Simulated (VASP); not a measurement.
# PbSe: relaxation of the cell

PbSe, Fm-3m (no. 225), 2 atoms in the cell. PBEsol; PAW potentials Pb_d, Se (PBE set).

## Input

INCAR.step1:
```
PREC = Accurate
ENCUT = 430
EDIFF = 1E-8
ISMEAR = 0
SIGMA = 0.02
LREAL = F
LASPH = T
ALGO = Normal
NELM = 120
LWAVE = F
LCHARG = F
GGA = PS
IBRION = 2
ISIF = 3
NSW = 60
EDIFFG = -0.005
KPAR = 2
```

INCAR.step2, as INCAR.step1 but for:
```
- IBRION = 2
- EDIFFG = -0.005
+ IBRION = 1
+ EDIFFG = -0.001
```

KPOINTS:
```
k-points
0
Gamma
  9 9 9
```

POSCAR.step1:
```
PbSe
1.0
    0.0000000000      3.0606500000      3.0606500000
    3.0606500000      0.0000000000      3.0606500000
    3.0606500000      3.0606500000      0.0000000000
Pb Se
1 1
Direct
    0.0000000000      0.0000000000      0.0000000000
    0.5000000000      0.5000000000      0.5000000000
```

Commands (each step's output is kept before the next begins):
```
cat potpaw_PBE.64/Pb_d/POTCAR potpaw_PBE.64/Se/POTCAR > POTCAR
cp INCAR.step1 INCAR
cp POSCAR.step1 POSCAR
mpirun -np 2 vasp_std > vasp.out
cp CONTCAR POSCAR
cp INCAR.step2 INCAR
mpirun -np 2 vasp_std > vasp.out
```

## Result

- Volume (A^3): 56.828
- Pressure left (GPa): 0.00
- Ionic steps: 4
- SCF steps in all: 49

Ionic steps:

| Step | Energy (eV) | Volume (A^3/atom) | Pressure (GPa) | SCF steps |
|---|---|---|---|---|
| 1 | -8.91678 | 28.6709 | -0.47 | 15 |
| 2 | -8.91744 | 28.3226 | 0.17 | 10 |
| 3 | -8.91754 | 28.4138 | 0.00 | 9 |
| 4 | -8.91748 | 28.4138 | 0.00 | 15 |

The volume after each pass is 28.4138, 28.4138 A^3/atom.

VASP 6.6.1 took 23 s on 2 cores (Intel Xeon 6975P-C (Granite Rapids)), a shared host.
